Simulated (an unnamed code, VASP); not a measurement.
# SnS in two plane-wave programs, part 2 of 2

Aim: how closely do two programs agree when they are given the same cell, functional and k mesh? The cell is taken from a series of runs on this material, whose earlier steps may have relaxed, scaled, displaced or heated it; both programs get it as it stands.

VASP 6.6.1 and the unnamed code.

So far: Starting point; VASP: zone-centre phonons, PBE with D3(BJ).

In doubt: the program warns that the response may not be converged on this k-mesh, which bears on dielectric and field responses.

**3. The unnamed code: zone-centre phonons, PBE with D3(BJ)**

Level of this step: the unnamed code beside VASP: Kohn-Sham DFT, plane waves, PBE with D3(BJ) (unnamed code).

The unnamed code runs on its PAW soft_1 files.

The same cell, functional and mesh now go to the unnamed code, which takes its cutoff from its data sets.

Input file input.yaml:

```yaml
crystal:
  lattice:
    - [11.1944727294, 0.0, 0.0]
    - [0.0, 4.0025582273, 0.0]
    - [0.0, 0.0, 4.2543928098]
  atoms:
    - { symbol: S, position: [0.852292208, 0.25, 0.4769728992] }
    - { symbol: S, position: [0.647707792, 0.75, 0.9769728992] }
    - { symbol: S, position: [0.352292208, 0.25, 0.0230271008] }
    - { symbol: S, position: [0.147707792, 0.75, 0.5230271008] }
    - { symbol: Sn, position: [0.118893357, 0.25, 0.1092393649] }
    - { symbol: Sn, position: [0.381106643, 0.75, 0.6092393649] }
    - { symbol: Sn, position: [0.618893357, 0.25, 0.3907606351] }
    - { symbol: Sn, position: [0.881106643, 0.75, 0.8907606351] }
kpoints:
  mp_grid: { grid: [2, 8, 8] }
hamiltonian:
  xc: pbe
  dispersion: d3bj
  pseudopotentials: { kind: paw, paw: { folder: soft_1 } }
scf:
  occupations: { method: fixed }
output:
  eigenvalues: true
phonons:
  method: dfpt
  dielectric: true
  rigid_motions: translations
```

Run with:

```sh
dft run input.yaml --threads 8 --pin off --max-ram 16384MiB --backend cpu --events-out ev --progress --plain --runs-dir out
```

Numbers of over 12 decimals in the logs are rounded to 6 here.

Output:

```text
Engine: dft, aarch64-unknown-linux-gnu
Pseudopotentials: kind: paw
Pseudopotential: S, paw, valence charge 6, recommended cutoff 420 eV (normal), soft_1/S.paw
Pseudopotential: Sn, paw, valence charge 14, recommended cutoff 420 eV (normal), soft_1/Sn.paw
Functional definition: PBE
  parameter kappa = 0.804
  parameter beta = 0.066725
  exchange = pbe_x(kappa = kappa, mu = beta*pi^2/3)
  correlation = pbe_c(beta = beta)
Crystal: 8 atoms, lattice volume = 190.625 Å³
Basis set: ecut = 420 eV, 3735 PW (Γ), exchange–correlation on 160×60×60 points (8 copies of the dense FFT grid, shifted against one another)
Bands: 48, of which v1, the nominal top of the filled ones, is band 40 counted from 1 (39 counted from 0)
Symmetry: 8 space group operations
k-points: 68 of 128 (irreducible under 1 space group operation, time reversal used)
Non-local potential: S, projectors of the file, l = 0: 2, l = 1: 2, l = 2: 1
Non-local potential: Sn, projectors of the file, l = 0: 2, l = 1: 2, l = 2: 2, l = 3: 1
PAW form: soft (Blöchl's): semilocal exchange-correlation on the pseudo side does not see the compensation charge
PAW one-centre angular grid: S, 110 points (default); XC on 64 Gauss nodes
PAW one-centre angular grid: Sn, 590 points (default); XC on 64 Gauss nodes
Initial density: superposition of atomic densities (chi_scale 0.1, normalization cell, long waves kept (reshape's long-wave potential 0.02 eV rms))
Initial wavefunctions: pseudopotential atomic-orbital guess
Functional: x = pbe(κ = 0.804, μ = 0.219515), c = pbe(β = 0.066725)
SCF iter   1: F=—  HF=-27711.966915 eV  |F-HF|=—  |Δ(HF+E_count)|=         —  Δρ=2.37e-2  dr2=1.27e0  ethr=3.10e-3  ⟨swp⟩=5.0  Hψ=11367  notcnv=0  defer=273
preconditioner: auto → Resta (q_TF=auto, 2.361 Å⁻¹)  ε∞=3.2  [insulator: Δε(μ)=0.949 eV  Ē_g=16.386 eV  n_scr=48 (ndim 8)  ℏωp=24.1 eV  f_vac=0.000  ε∞_Penn≈3.2]
SCF iter   2: F=—  HF=-27711.718458 eV  |F-HF|=—  |Δ(HF+E_count)|=   2.48e-1  Δρ=1.21e-2  dr2=2.58e-1  ethr=1.59e-3  ⟨swp⟩=3.0  Hψ=6551  notcnv=0  defer=389
SCF iter   3: F=—  HF=-27711.707642 eV  |F-HF|=—  |Δ(HF+E_count)|=   1.08e-2  Δρ=3.12e-3  dr2=1.69e-2  ethr=3.22e-4  ⟨swp⟩=3.0  Hψ=5697  notcnv=0  defer=396
SCF iter   4: F=—  HF=-27711.712028 eV  |F-HF|=—  |Δ(HF+E_count)|=   4.39e-3  Δρ=4.79e-4  dr2=5.18e-4  ethr=2.11e-5  ⟨swp⟩=2.0  Hψ=4001  notcnv=0  defer=398
SCF iter   5: F=—  HF=-27711.712383 eV  |F-HF|=—  |Δ(HF+E_count)|=   3.55e-4  Δρ=1.97e-4  dr2=8.38e-5  ethr=6.48e-7  ⟨swp⟩=3.0  Hψ=6141  notcnv=0  defer=398
SCF iter   6: F=—  HF=-27711.712447 eV  |F-HF|=—  |Δ(HF+E_count)|=   6.43e-5  Δρ=4.89e-5  dr2=6.42e-6  ethr=1.05e-7  ⟨swp⟩=2.4  Hψ=4979  notcnv=0  defer=304
SCF iter   7: F=—  HF=-27711.712450 eV  |F-HF|=—  |Δ(HF+E_count)|=   3.20e-6  Δρ=8.36e-6  dr2=1.08e-7  ethr=8.03e-9  ⟨swp⟩=2.6  Hψ=5851  notcnv=0  defer=219
SCF iter   8: F=—  HF=-27711.712451 eV  |F-HF|=—  |Δ(HF+E_count)|=   2.12e-7  Δρ=3.43e-6  dr2=2.21e-8  ethr=1.34e-10  ⟨swp⟩=2.0  Hψ=5779  notcnv=0  defer=219
SCF iter   9: F=—  HF=-27711.712451 eV  |F-HF|=—  |Δ(HF+E_count)|=   5.97e-9  Δρ=6.80e-7  dr2=8.13e-10  ethr=2.77e-11  ⟨swp⟩=2.0  Hψ=5779  notcnv=0  defer=219
SCF iter  10: F=—  HF=-27711.712451 eV  |F-HF|=—  |Δ(HF+E_count)|=  4.73e-11  Δρ=2.39e-7  dr2=1.06e-10  ethr=1.00e-12  ⟨swp⟩=17.7  Hψ=25377  notcnv=0
SCF iter  11: F=-27711.712451 eV  HF=-27711.712451 eV  |F-HF|=7.28e-12  |Δ(HF+E_count)|=  2.18e-11  Δρ=6.62e-8  dr2=7.91e-12  ethr=1.00e-12  ⟨swp⟩=7.2  Hψ=16403  notcnv=0
SCF 1 converged in 11 iterations: F = -27711.712451 eV  dr2 = 7.91e-12
  greatest PAW one-centre occupation: 0.992 electrons in one spin orbital (limit 2), on the Sn atom at site 6 (counted from 0), in its partial waves of l = 2
DFPT response loops at Γ: preconditioner auto → Resta (q_TF=auto, 2.361 Å⁻¹)  ε∞=8.6 (no band partly filled); β = 1.00, the filter's whole step (`scf.mixing.beta` (0.50) is not read by the response loops at its default; to damp them type it under 1.00, their step now; it binds the ground state too); Broyden in place of MSR1
── the response to a field inside a basis, on 6×14×12 k-points: an SCF that follows is theirs, and a resumed run solves both again ──
Bands: 41, of which v1, the nominal top of the filled ones, is band 40 counted from 1 (39 counted from 0)
k-points: 126 of 1008
Initial density: handed on by an earlier stage of this run
Initial wavefunctions: pseudopotential atomic-orbital guess (no wavefunctions were taken with the density)
Eigensolver: Dense (126 Hₖ)
SCF iter   1: F=—  HF=-27711.590972 eV  |F-HF|=—  |Δ(HF+E_count)|=         —  Δρ=4.42e-4  dr2=2.31e-4  ethr=1.00e-1
preconditioner: auto → Resta (q_TF=auto, 2.361 Å⁻¹)  ε∞=3.6  [insulator: Δε(μ)=0.835 eV  Ē_g=14.968 eV  n_scr=48 (ndim 8)  ℏωp=24.1 eV  f_vac=0.000  ε∞_Penn≈3.6]
SCF iter   2: F=—  HF=-27711.590995 eV  |F-HF|=—  |Δ(HF+E_count)|=   2.25e-5  Δρ=2.39e-4  dr2=5.79e-5  ethr=2.89e-7
[...]
Internal energy: -27711.712451 eV  (E = F + TS)
E sigma→0 (E₀):  -27711.712451 eV
Fermi energy:    8.511293 eV
--- Per-component energies (eV) ---
  E_band       = -386.243557
  E_kinetic    = 1087.866380
  E_local      = -4883.596498  (includes V_loc(G=0)·N_el)
  E_nonlocal   = 718.931142
  E_hartree    = 2333.211437
  E_xc         = -858.820649
  E_vxc        = -650.703401  (∫ρ·V_xc dr)
  E_paw        = -19907.124775  (= ΣΔE_a)
  E_vpaw       = -1325.165296  (= ΣTr[D̂ρ^β])
  E_aug_tail   = 0.001170  (compensation charges beyond the density's cutoff)
  E_ewald      = -6199.410713
  E_disp       = -2.769945  (pairwise vdW)
  E_smearing   = -0.000000  (= −TS)
  E_closure    = -0.000000  (closes the sum)
  Σ components = -27711.712451   (vs F -27711.712451, Δ=0.00e0)
--- Band table (eV; the first three rows and the last of 68) ---
  k-point 0: bands = [... 36 lower, 6.5809, 7.2114, 7.7549, 7.9101, 9.3320, 11.6010, 11.6389, 11.6984, ... 4 higher]
  k-point 1: bands = [... 36 lower, 6.6142, 7.5692, 7.5706, 7.9316, 9.4118, 11.0173, 11.6962, 11.8130, ... 4 higher]
  k-point 2: bands = [... 36 lower, 7.2242, 7.4105, 7.8882, 8.2174, 9.7937, 10.0298, 11.0160, 11.0609, ... 4 higher]
  k-point 67: bands = [... 36 lower, 6.7938, 6.7938, 6.7938, 6.7938, 11.1353, 11.1353, 11.1353, 11.1353, ... 4 higher]
--- Phonons (Γ-DFPT): 6 representative perturbations + reference, on 68 of 128 k-points (Σ response iterations 19) ---
  k mesh reduced under 1 symmetry operation, with k and −k counted as one. Each operation leaves every solved perturbation unchanged. A smaller set is not considered because the run solves the response to a homogeneous field
  ASR residual: 3.980e-5 → 0.000e0 eV/Å²; symmetrization residual: 4.135e-6 eV/Å²
  pairwise dispersion correction: d3bj (s6 = 1.0, s8 = 0.7875, a1 = 0.4289, a2_bohr = 4.4407), with the weights of each atom's references fixed at the reference crystal's, and the forces and stress that the weights' published response gives there kept as a pressure on the atom's counted neighbours (hamiltonian.dispersion)
  ASR residual per site (eV/Å²): 2.01e-5 2.01e-5 2.01e-5 2.01e-5 3.98e-5 3.98e-5 3.98e-5 3.98e-5
  Γ frequencies (cm⁻¹): 0.00 0.00 0.00 38.59 47.32 54.49 65.08 65.59 66.14 78.50 92.37 93.44 136.39 156.75 170.98 184.72 185.35 187.67 202.11 209.20 216.28 219.45 220.33 278.28
  ε∞ (high-frequency dielectric tensor):
       15.484500     0.000000     0.000000
        0.000000    18.793978    -0.000000
        0.000000    -0.000000    15.757379
  ε⁰ (static dielectric tensor: ions relaxed, cell fixed):
       32.707083     0.000000    -0.000000
        0.000000    58.411935    -0.000000
       -0.000000    -0.000000    36.726277
  ε⁰ − ε∞ (ionic part):
       17.222583     0.000000    -0.000000
        0.000000    39.617957    -0.000000
       -0.000000    -0.000000    20.968898
  softest optical mode at Γ: 38.59 cm⁻¹; the repairs (sum rule, projections) moved no ω² at Γ by more than (1.01 cm⁻¹)²
  Born effective charges Z* (e; rows j = field, columns β = displacement):
    site 0:
        -3.73643    0.00000   -0.65199
        -0.00000   -4.24483    0.00000
        -0.51654    0.00000   -3.57764
    site 1:
        -3.73643   -0.00000    0.65199
         0.00000   -4.24483    0.00000
         0.51654    0.00000   -3.57764
    site 2:
        -3.73643   -0.00000    0.65199
         0.00000   -4.24483    0.00000
         0.51654    0.00000   -3.57764
    site 3:
        -3.73643    0.00000   -0.65199
        -0.00000   -4.24483    0.00000
        -0.51654    0.00000   -3.57764
    site 4:
         3.73643    0.00000    0.16551
        -0.00000    4.24483   -0.00000
        -0.54868   -0.00000    3.57764
    site 5:
[...]
site 6:
[...]
site 7:
[...]
Z* charge neutrality: 1.237e-2 e pre-enforcement
  solved inside a basis spanned on kpoints, on 6×14×12 k-points, which do not settle them: ε∞ is read to err by 4.6e-1, Z* by 1.1e-1 e (field_mesh: kpoints solves on kpoints); Z* is corrected for what the basis lacks
  optical modes at Γ without the LO–TO term, one row a degenerate level:
      ω (cm⁻¹)  modes    IR ((D/Å)²/amu)
[...]
optical modes at Γ + LO–TO along q̂ = [1.0000, 0.0000, 0.0000]:
      ω (cm⁻¹)  modes    IR ((D/Å)²/amu)
[...]
optical modes at Γ + LO–TO along q̂ = [0.0000, 1.0000, 0.0000]:
      ω (cm⁻¹)  modes    IR ((D/Å)²/amu)
[...]
optical modes at Γ + LO–TO along q̂ = [0.0000, 0.0000, 1.0000]:
      ω (cm⁻¹)  modes    IR ((D/Å)²/amu)
[...]
187.67      1             0.0000
        202.11      1             0.0000
        209.20      1             1.6895
        211.02      1             3.7949
        216.28      1             0.0000
        220.33      1             0.0000
        256.40      1            43.4297
        278.28      1             0.0000
```

Run time: 3.2 min. Hardware: 8 threads of Arm Neoverse V1, shared host; peak memory 2.9 GiB.

**4. Comparison**

Known differences besides the potentials themselves: fixed occupations in the unnamed code, narrow Gaussian smearing in VASP; the cutoff is 420 eV in the unnamed code and 500 eV in VASP; the unnamed code takes the dispersion share of the force constants at frozen C6 weights, VASP differentiates the full forces; VASP uses finite displacements, the unnamed code perturbation theory. Total energies have different zeros and are not compared.

The two programs side by side:

| quantity | unnamed code | VASP | difference |
| --- | --- | --- | --- |
| optical mode 1 (cm⁻¹) | 38.6 | 40.1 | -1.5 |
| optical mode 2 (cm⁻¹) | 47.3 | 48.3 | -0.9 |
| optical mode 3 (cm⁻¹) | 54.5 | 55.6 | -1.99 % |
| optical mode 4 (cm⁻¹) | 65.1 | 65.9 | -1.27 % |
| optical mode 5 (cm⁻¹) | 65.6 | 66.5 | -1.40 % |
| optical mode 6 (cm⁻¹) | 66.1 | 66.9 | -1.18 % |
| optical mode 7 (cm⁻¹) | 78.5 | 79.3 | -0.98 % |
| optical mode 8 (cm⁻¹) | 92.4 | 92.5 | -0.18 % |
| optical mode 9 (cm⁻¹) | 93.4 | 93.8 | -0.41 % |
| optical mode 10 (cm⁻¹) | 136.4 | 136.2 | +0.13 % |
| optical mode 11 (cm⁻¹) | 156.8 | 156.5 | +0.18 % |
| optical mode 12 (cm⁻¹) | 171.0 | 171.4 | -0.25 % |
| optical mode 13 (cm⁻¹) | 184.7 | 184.5 | +0.12 % |
| optical mode 14 (cm⁻¹) | 185.3 | 185.7 | -0.20 % |
| optical mode 15 (cm⁻¹) | 187.7 | 187.2 | +0.23 % |
| optical mode 16 (cm⁻¹) | 202.1 | 201.7 | +0.22 % |
| optical mode 17 (cm⁻¹) | 209.2 | 209.1 | +0.06 % |
| optical mode 18 (cm⁻¹) | 216.3 | 216.3 | -0.01 % |
| optical mode 19 (cm⁻¹) | 219.4 | 219.1 | +0.16 % |
| optical mode 20 (cm⁻¹) | 220.3 | 220.0 | +0.16 % |
| optical mode 21 (cm⁻¹) | 278.3 | 278.4 | -0.04 % |

Modes are paired by rising frequency, not by their patterns, so a pair may set unlike modes beside each other; they are those without the splitting of longitudinal modes.

**5. Outcome**

```json
{"r.m.s. difference of the optical zone-centre modes, each program's sorted by frequency (zone-centre phonons, PBE with D3(BJ))": "0.64 cm⁻¹", "difference in optical mode 3 (zone-centre phonons, PBE with D3(BJ))": "-2.0 %"}
```

The r.m.s. difference of the optical zone-centre modes, each program's sorted by frequency is 0.64 cm⁻¹ (zone-centre phonons, PBE with D3(BJ)). Among the rows given in per cent, the largest difference of the zone-centre phonons, PBE with D3(BJ) pair is in optical mode 3, -2.0 %. Such differences can come from data sets, numerical settings and the points named under the comparisons, not from the functional's error against experiment.

[Lines on the potential files, build, host, timing and source positions are cut from VASP's logs without a mark.]

[Logs are printed without paths, hosts, clocks, repeated set-up lines and the standing remarks that a program may print on its own settings, such as how far it seeks lower states.]

[Hosts, paths, dates, database ids (printed as entryN), source tags and the programs' standing remarks are cut or masked in the printed files.]

[VASP runs that did not converge can be left out without a line of their own.]
